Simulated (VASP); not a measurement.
A run of VASP 6.6.1 is set up as follows.

Contents of POSCAR:

```
SrMg
1.0
    3.9000000000      0.0000000000      0.0000000000
    0.0000000000      3.9000000000      0.0000000000
    0.0000000000      0.0000000000      3.7830000000
Sr Mg
1 1
Direct
    0.5000000000      0.5000000000      0.5000000000
    0.0000000000      0.0000000000      0.0000000000
```

File INCAR.step1:

```
PREC = Accurate
ENCUT = 520
ISMEAR = 0
SIGMA = 0.15
LREAL = F
LASPH = T
NELM = 80
NBANDS = 13
GGA = PE
ALGO = Normal
EDIFF = 1E-4
LWAVE = T
LCHARG = F
```

Contents of INCAR.step2:

```
PREC = Accurate
ENCUT = 520
EDIFF = 1E-6
ISMEAR = 0
SIGMA = 0.15
LREAL = F
LASPH = T
NELM = 80
ALGO = Normal
ISIF = 2
LWAVE = F
LCHARG = F
METAGGA = R2SCAN
LMIXTAU = T
NBANDS = 13
ISTART = 1
```

KPOINTS

```
regular mesh
0
Gamma
  12 12 12
```

Potentials or basis: VASP PAW PBE potentials, release 64 (Sr_sv, Mg).

Command:

```sh
$ cat potpaw_PBE.64/Sr_sv/POTCAR potpaw_PBE.64/Mg/POTCAR > POTCAR
$ cp INCAR.step1 INCAR
$ mpirun -np 1 vasp_std > vasp.out
$ cp INCAR.step2 INCAR
$ mpirun -np 1 vasp_std > vasp.out
```

Task: Predict the pressure.

Result: 8.0 GPa.

Task: What does it give for the band gap on the k mesh?

Result: Zero (bands 6 and 7 overlap by 1.71 eV).

Stress tensor (GPa, compression positive):
```
7.86 0.00 0.00
0.00 7.86 0.00
0.00 0.00 8.21
```

Caveat: the cell differs from its parent crystal (strain +0.000 along x and y, -0.030 along z); the cell stands under pressure; the PAW data sets were made with another functional, which shifts forces and pressure a little.

Time and hardware: the r2SCAN single point behind this (2 atoms in its input) took 6.5 min on one MPI rank of Intel Xeon Platinum 8259CL (Skylake/Cascade Lake). The host was shared, so the time is rough.
